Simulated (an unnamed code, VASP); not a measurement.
# SiO2 (Cristobalite): VASP beside the unnamed code, part 3 of 3

One calculation is typed for both programs; each brings its own data sets. How far apart do they land? The cell is taken from a series of runs on this material, whose earlier steps may have relaxed, scaled, displaced or heated it; both programs get it as it stands.

VASP 6.6.1 and the unnamed code.

So far: The starting structure; VASP: zone-centre phonons, LDA.

## Step 3: unnamed code: zone-centre phonons, LDA

Level of this step: the unnamed code beside VASP: Kohn-Sham DFT, plane waves, LDA (unnamed code).

The unnamed code runs on its PAW soft_1 files.

The same cell, functional (in two slightly different forms) and mesh now go to the unnamed code, which takes its cutoff from its data sets.

Contents of input.yaml:

```yaml
crystal:
  lattice:
    - [4.7456391189, 0.0, 0.0]
    - [0.0, 4.7456391189, 0.0]
    - [0.0, 0.0, 6.7693831882]
  atoms:
    - { symbol: O, position: [0.2314154313, 0.1452311329, 0.1948412054] }
    - { symbol: O, position: [0.3547688671, 0.7314154313, 0.4448412054] }
    - { symbol: O, position: [0.7685845687, 0.8547688671, 0.6948412054] }
    - { symbol: O, position: [0.6452311329, 0.2685845687, 0.9448412054] }
    - { symbol: O, position: [0.7314154313, 0.3547688671, 0.5551587946] }
    - { symbol: O, position: [0.8547688671, 0.7685845687, 0.3051587946] }
    - { symbol: O, position: [0.2685845687, 0.6452311329, 0.0551587946] }
    - { symbol: O, position: [0.1452311329, 0.2314154313, 0.8051587946] }
    - { symbol: Si, position: [0.3194961758, 0.3194961758, 0.0] }
    - { symbol: Si, position: [0.1805038242, 0.8194961758, 0.25] }
    - { symbol: Si, position: [0.6805038242, 0.6805038242, 0.5] }
    - { symbol: Si, position: [0.8194961758, 0.1805038242, 0.75] }
kpoints:
  mp_grid: { grid: [4, 4, 4] }
hamiltonian:
  xc: lda
  pseudopotentials: { kind: paw, paw: { folder: soft_1 }, xc_functional: pbe }
scf:
  occupations: { method: fixed }
output:
  eigenvalues: true
phonons:
  method: dfpt
  dielectric: true
  rigid_motions: translations
```

Started as:

```sh
dft run input.yaml --threads 8 --pin off --max-ram 20480MiB --backend cpu --events-out ev --progress --plain --runs-dir out
```

Numbers of over 12 decimals in the logs are rounded to 6 here.

Log:

```text
Engine: dft, aarch64-unknown-linux-gnu
Pseudopotentials: kind: paw
Pseudopotential: O, paw, valence charge 6, recommended cutoff 420 eV (normal), soft_1/O.paw
Pseudopotential: Si, paw, valence charge 4, recommended cutoff 420 eV (normal), soft_1/Si.paw
Functional definition: SPW92
  exchange = slater_x
  correlation = pw_c
Crystal: 12 atoms, lattice volume = 152.454 Å³
Basis set: ecut = 420 eV, 2967 PW (Γ), exchange–correlation on 64×64×96 points (8 copies of the dense FFT grid, shifted against one another)
Bands: 44, of which v1, the nominal top of the filled ones, is band 32 counted from 1 (31 counted from 0)
Symmetry: 8 space group operations
k-points: 36 of 64 (irreducible under 1 space group operation, time reversal used)
Non-local potential: O, projectors of the file, l = 0: 2, l = 1: 2, l = 2: 1
Non-local potential: Si, projectors of the file, l = 0: 2, l = 1: 2, l = 2: 1
PAW form: soft (Blöchl's): semilocal exchange-correlation on the pseudo side does not see the compensation charge
PAW frozen core: O, regenerated for the run's functional, and the local potential with it (the file was generated under x = pbe(κ = 0.804, μ = 0.219515), c = pbe(β = 0.066725))
PAW frozen core: Si, regenerated for the run's functional, and the local potential with it (the file was generated under x = pbe(κ = 0.804, μ = 0.219515), c = pbe(β = 0.066725))
PAW one-centre angular grid: O, 110 points (default); XC on 64 Gauss nodes
PAW one-centre angular grid: Si, 110 points (default); XC on 64 Gauss nodes
Initial density: superposition of atomic densities (chi_scale 0.1, normalization cell, long waves kept (reshape's long-wave potential 0.00 eV rms))
Initial wavefunctions: pseudopotential atomic-orbital guess
Functional: x = slater, c = lda
SCF iter   1: F=—  HF=-6896.994604 eV  |F-HF|=—  |Δ(HF+E_count)|=         —  Δρ=1.25e-1  dr2=2.09e1  ethr=3.10e-3  ⟨swp⟩=4.8  Hψ=6452  notcnv=0  defer=328
preconditioner: auto → Resta (q_TF=auto, 2.361 Å⁻¹)  ε∞=2.8  [insulator: Δε(μ)=7.225 eV  Ē_g=17.983 eV  n_scr=36 (ndim 8)  ℏωp=24.1 eV  f_vac=0.034  ε∞_Penn≈2.8]
SCF iter   2: F=—  HF=-6891.049445 eV  |F-HF|=—  |Δ(HF+E_count)|=    5.95e0  Δρ=4.26e-2  dr2=1.17e0  ethr=3.10e-3  ⟨swp⟩=4.0  Hψ=4093  notcnv=0  defer=322
SCF iter   3: F=—  HF=-6890.782432 eV  |F-HF|=—  |Δ(HF+E_count)|=   2.67e-1  Δρ=2.03e-2  dr2=3.56e-1  ethr=1.83e-3  ⟨swp⟩=2.0  Hψ=1435  notcnv=0  defer=350
SCF iter   4: F=—  HF=-6890.700496 eV  |F-HF|=—  |Δ(HF+E_count)|=   8.19e-2  Δρ=1.44e-3  dr2=2.30e-3  ethr=5.56e-4  ⟨swp⟩=3.3  Hψ=2604  notcnv=0  defer=353
SCF iter   5: F=—  HF=-6890.701905 eV  |F-HF|=—  |Δ(HF+E_count)|=   1.41e-3  Δρ=2.64e-4  dr2=1.20e-4  ethr=3.60e-6  ⟨swp⟩=2.1  Hψ=2510  notcnv=0  defer=357
SCF iter   6: F=—  HF=-6890.701913 eV  |F-HF|=—  |Δ(HF+E_count)|=   8.76e-6  Δρ=4.83e-5  dr2=4.83e-6  ethr=1.87e-7  ⟨swp⟩=2.5  Hψ=2569  notcnv=0  defer=351
SCF iter   7: F=—  HF=-6890.701913 eV  |F-HF|=—  |Δ(HF+E_count)|=   2.64e-7  Δρ=8.75e-6  dr2=1.23e-7  ethr=7.55e-9  ⟨swp⟩=2.6  Hψ=2711  notcnv=0  defer=340
SCF iter   8: F=—  HF=-6890.701913 eV  |F-HF|=—  |Δ(HF+E_count)|=   8.22e-8  Δρ=1.86e-6  dr2=4.46e-9  ethr=1.92e-10  ⟨swp⟩=2.1  Hψ=2310  notcnv=0  defer=340
SCF iter   9: F=-6890.701913 eV  HF=-6890.701913 eV  |F-HF|=4.00e-11  |Δ(HF+E_count)|=   2.33e-9  Δρ=2.12e-7  dr2=4.05e-11  ethr=1.00e-12  ⟨swp⟩=17.4  Hψ=13920  notcnv=0
SCF 1 converged in 9 iterations: F = -6890.701913 eV  dr2 = 4.05e-11
  greatest PAW one-centre occupation: 0.857 electrons in one spin orbital (limit 2), on the O atom at site 2 (counted from 0), in its partial waves of l = 0
DFPT response loops at Γ: preconditioner auto → none (the input reference at scf.mixing.eps_inf says where Resta's filter doesn't serve); β = 0.50; Broyden in place of MSR1
── the response to a field inside a basis, on 4×4×4 k-points: an SCF that follows is theirs, and a resumed run solves both again ──
Bands: 33, of which v1, the nominal top of the filled ones, is band 32 counted from 1 (31 counted from 0)
k-points: 6 of 64 (time reversal used)
Initial density: handed on by an earlier stage of this run
Initial wavefunctions: pseudopotential atomic-orbital guess (no wavefunctions were taken with the density)
Eigensolver: Dense (6 Hₖ)
SCF iter   1: F=—  HF=-6890.531115 eV  |F-HF|=—  |Δ(HF+E_count)|=         —  Δρ=4.56e-4  dr2=9.00e-5  ethr=1.00e-1
preconditioner: auto → Resta (q_TF=auto, 2.361 Å⁻¹)  ε∞=3.8  [insulator: Δε(μ)=6.317 eV  Ē_g=14.317 eV  n_scr=36 (ndim 8)  ℏωp=24.1 eV  f_vac=0.128  ε∞_Penn≈3.8]
SCF iter   2: F=—  HF=-6890.531115 eV  |F-HF|=—  |Δ(HF+E_count)|=   1.44e-7  Δρ=2.06e-4  dr2=2.28e-5  ethr=1.41e-7
SCF iter   3: F=—  HF=-6890.531119 eV  |F-HF|=—  |Δ(HF+E_count)|=   3.11e-6  Δρ=7.07e-5  dr2=2.68e-6  ethr=3.56e-8
SCF iter   4: F=-6890.531119 eV  HF=-6890.531119 eV  |F-HF|=1.42e-8  |Δ(HF+E_count)|=   4.01e-8  Δρ=7.00e-6  dr2=7.55e-8  ethr=4.18e-9
[...]
k-point 2: bands = [... 28 lower, 1.4222, 1.4222, 1.7285, 1.7285, 9.1870, 9.1870, 11.1397, 11.1397, ... 8 higher]
  k-point 35: bands = [... 28 lower, 1.5501, 1.5501, 1.5501, 1.5501, 11.2473, 11.2473, 11.2473, 11.2473, ... 8 higher]
--- Phonons (Γ-DFPT): 5 representative perturbations + reference, on 36 of 64 k-points (Σ response iterations 19) ---
  k mesh reduced under 1 symmetry operation, with k and −k counted as one. Each operation leaves every solved perturbation unchanged. A smaller set is not considered because the run solves the response to a homogeneous field
  ASR residual: 8.224e-5 → 0.000e0 eV/Å²; symmetrization residual: 2.699e-6 eV/Å²
  ASR residual per site (eV/Å²): 8.22e-5 8.22e-5 8.22e-5 8.22e-5 8.22e-5 8.22e-5 8.22e-5 8.22e-5 2.82e-5 2.82e-5 2.82e-5 2.82e-5
  Γ frequencies (cm⁻¹): 0.00 0.00 0.00 63.03 138.35 179.51 179.51 243.91 251.96 251.96 273.41 275.60 333.10 377.13 387.51 387.51 450.74 461.72 468.48 468.48 495.51 633.14 633.14 787.48 792.81 810.09 811.40 811.40 1056.25 1060.38 1060.38 1061.95 1086.08 1093.84 1174.41 1174.41
  ε∞ (high-frequency dielectric tensor):
        2.460483     0.000000     0.000000
        0.000000     2.460483     0.000000
        0.000000     0.000000     2.462559
  ε⁰ (static dielectric tensor: ions relaxed, cell fixed):
        4.476418     0.000000     0.000000
        0.000000     4.476418     0.000000
        0.000000     0.000000     4.171588
  ε⁰ − ε∞ (ionic part):
        2.015935     0.000000     0.000000
        0.000000     2.015935     0.000000
        0.000000     0.000000     1.709029
  softest optical mode at Γ: 63.03 cm⁻¹; the repairs (sum rule, projections) moved no ω² at Γ by more than (1.84 cm⁻¹)²
  Born effective charges Z* (e; rows j = field, columns β = displacement):
    site 0:
        -1.06834   -0.19699    0.10487
        -0.25856   -2.23286    0.70061
         0.25522    0.68060   -1.64052
    site 1:
        -2.23286    0.25856   -0.70061
         0.19699   -1.06834    0.10487
        -0.68060    0.25522   -1.64052
    site 2:
        -1.06834   -0.19699   -0.10487
        -0.25856   -2.23286   -0.70061
        -0.25522   -0.68060   -1.64052
    site 3:
        -2.23286    0.25856    0.70061
         0.19699   -1.06834   -0.10487
         0.68060   -0.25522   -1.64052
    site 4:
        -1.06834    0.19699   -0.10487
         0.25856   -2.23286    0.70061
        -0.25522    0.68060   -1.64052
    site 5:
[...]
site 6:
[...]
site 7:
[...]
site 8:
[...]
site 9:
[...]
site 10:
[...]
site 11:
[...]
Z* charge neutrality: 5.827e-3 e pre-enforcement
  solved inside a basis spanned on kpoints, on 4×4×4 k-points, its susceptibility summed on 8×8×6: ε∞ is read to err by 9.0e-3, Z* by 1.2e-2 e (field_mesh: kpoints solves on kpoints); Z* is corrected for what the basis lacks
  optical modes at Γ without the LO–TO term, one row a degenerate level:
      ω (cm⁻¹)  modes    IR ((D/Å)²/amu)
[...]
optical modes at Γ + LO–TO along q̂ = [1.0000, 0.0000, 0.0000]:
      ω (cm⁻¹)  modes    IR ((D/Å)²/amu)
[...]
optical modes at Γ + LO–TO along q̂ = [0.0000, 1.0000, 0.0000]:
      ω (cm⁻¹)  modes    IR ((D/Å)²/amu)
[...]
optical modes at Γ + LO–TO along q̂ = [0.0000, 0.0000, 1.0000]:
      ω (cm⁻¹)  modes    IR ((D/Å)²/amu)
[...]
811.40      2             0.1764
        830.22      1             6.9662
       1056.25      1             0.0000
       1060.38      2           106.8933
       1061.95      1             0.0000
       1093.84      1             0.0000
       1174.41      2             5.0128
       1225.49      1            62.6672
```

Elapsed: 67 s, on 8 threads of Arm Neoverse N1, shared host; peak memory 1.3 GiB.

In the SCF lines HF is the Harris–Foulkes energy and dr2 the Hartree energy of the density residual, in eV; the loop may stop once dr2 is under the threshold and the program's other checks hold. Hψ counts applications of the Hamiltonian.

## Step 4: Differences

Known differences besides the potentials themselves: fixed occupations in the unnamed code, narrow Gaussian smearing in VASP; VASP's response is taken on the typed mesh, the unnamed code refines its own for the field response alone; the cutoff is 420 eV in the unnamed code and 600 eV in VASP; VASP's log shows a relativistic correction to its local exchange, the unnamed code's none. Total energies have different zeros and are not compared.

The two programs side by side:

```csv
quantity,unnamed code,VASP,difference
ε∞ xx,2.46,2.45,+0.48 %
ε∞ yy,2.46,2.45,+0.48 %
ε∞ zz,2.46,2.45,+0.48 %
Born charge of O1 (mean of the diagonal) (e),-1.65,-1.63,-0.01
Born charge of Si9 (mean of the diagonal) (e),3.29,3.27,+0.03
optical mode 1 (cm⁻¹),63.0,60.5,+4.14 %
optical mode 2 (cm⁻¹),138.3,137.7,+0.46 %
optical mode 3 to 4 (cm⁻¹),179.5,179.5,-0.01 %
optical mode 5 (cm⁻¹),243.9,243.9,+0.01 %
optical mode 6 to 7 (cm⁻¹),252.0,253.8,-0.74 %
optical mode 8 (cm⁻¹),273.4,275.2,-0.65 %
optical mode 9 (cm⁻¹),275.6,277.5,-0.70 %
optical mode 10 (cm⁻¹),333.1,334.2,-0.34 %
optical mode 11 (cm⁻¹),377.1,377.5,-0.10 %
optical mode 12 to 13 (cm⁻¹),387.5,389.5,-0.50 %
optical mode 14 (cm⁻¹),450.7,453.0,-0.50 %
optical mode 15 (cm⁻¹),461.7,460.4,+0.28 %
optical mode 16 to 17 (cm⁻¹),468.5,470.1,-0.35 %
optical mode 18 (cm⁻¹),495.5,497.8,-0.45 %
optical mode 19 to 20 (cm⁻¹),633.1,635.3,-0.34 %
optical mode 21 (cm⁻¹),787.5,788.9,-0.18 %
optical mode 22 (cm⁻¹),792.8,793.8,-0.12 %
optical mode 23 (cm⁻¹),810.1,810.1,-0.01 %
optical mode 24 to 25 (cm⁻¹),811.4,812.6,-0.14 %
optical mode 26 (cm⁻¹),1056.2,1064.6,-0.79 %
optical mode 27 to 28 (cm⁻¹),1060.4,1068.8,-0.79 %
```

Modes are paired by rising frequency, not by their patterns, so a pair may set unlike modes beside each other; they are those without the splitting of longitudinal modes.

## Step 5: Summary of results

- r.m.s. difference of the optical zone-centre modes, each program's sorted by frequency (zone-centre phonons, LDA): 3.8 cm⁻¹
- difference in optical mode 1 (zone-centre phonons, LDA): +4.1 %

The r.m.s. difference of the optical zone-centre modes, each program's sorted by frequency is 3.8 cm⁻¹ (zone-centre phonons, LDA). Among the rows given in per cent, the largest difference of the zone-centre phonons, LDA pair is in optical mode 1, +4.1 %. Such differences can come from data sets, numerical settings and the points named under the comparisons, not from the functional's error against experiment.

[Lines on the potential files, build, host, timing and source positions are cut from VASP's logs without a mark.]

[Logs are printed without paths, hosts, clocks, repeated set-up lines and the standing remarks that a program may print on its own settings, such as how far it seeks lower states.]

[Hosts, paths, dates, database ids (printed as entryN), source tags and the programs' standing remarks are cut or masked in the printed files.]

[VASP runs that did not converge can be left out without a line of their own.]
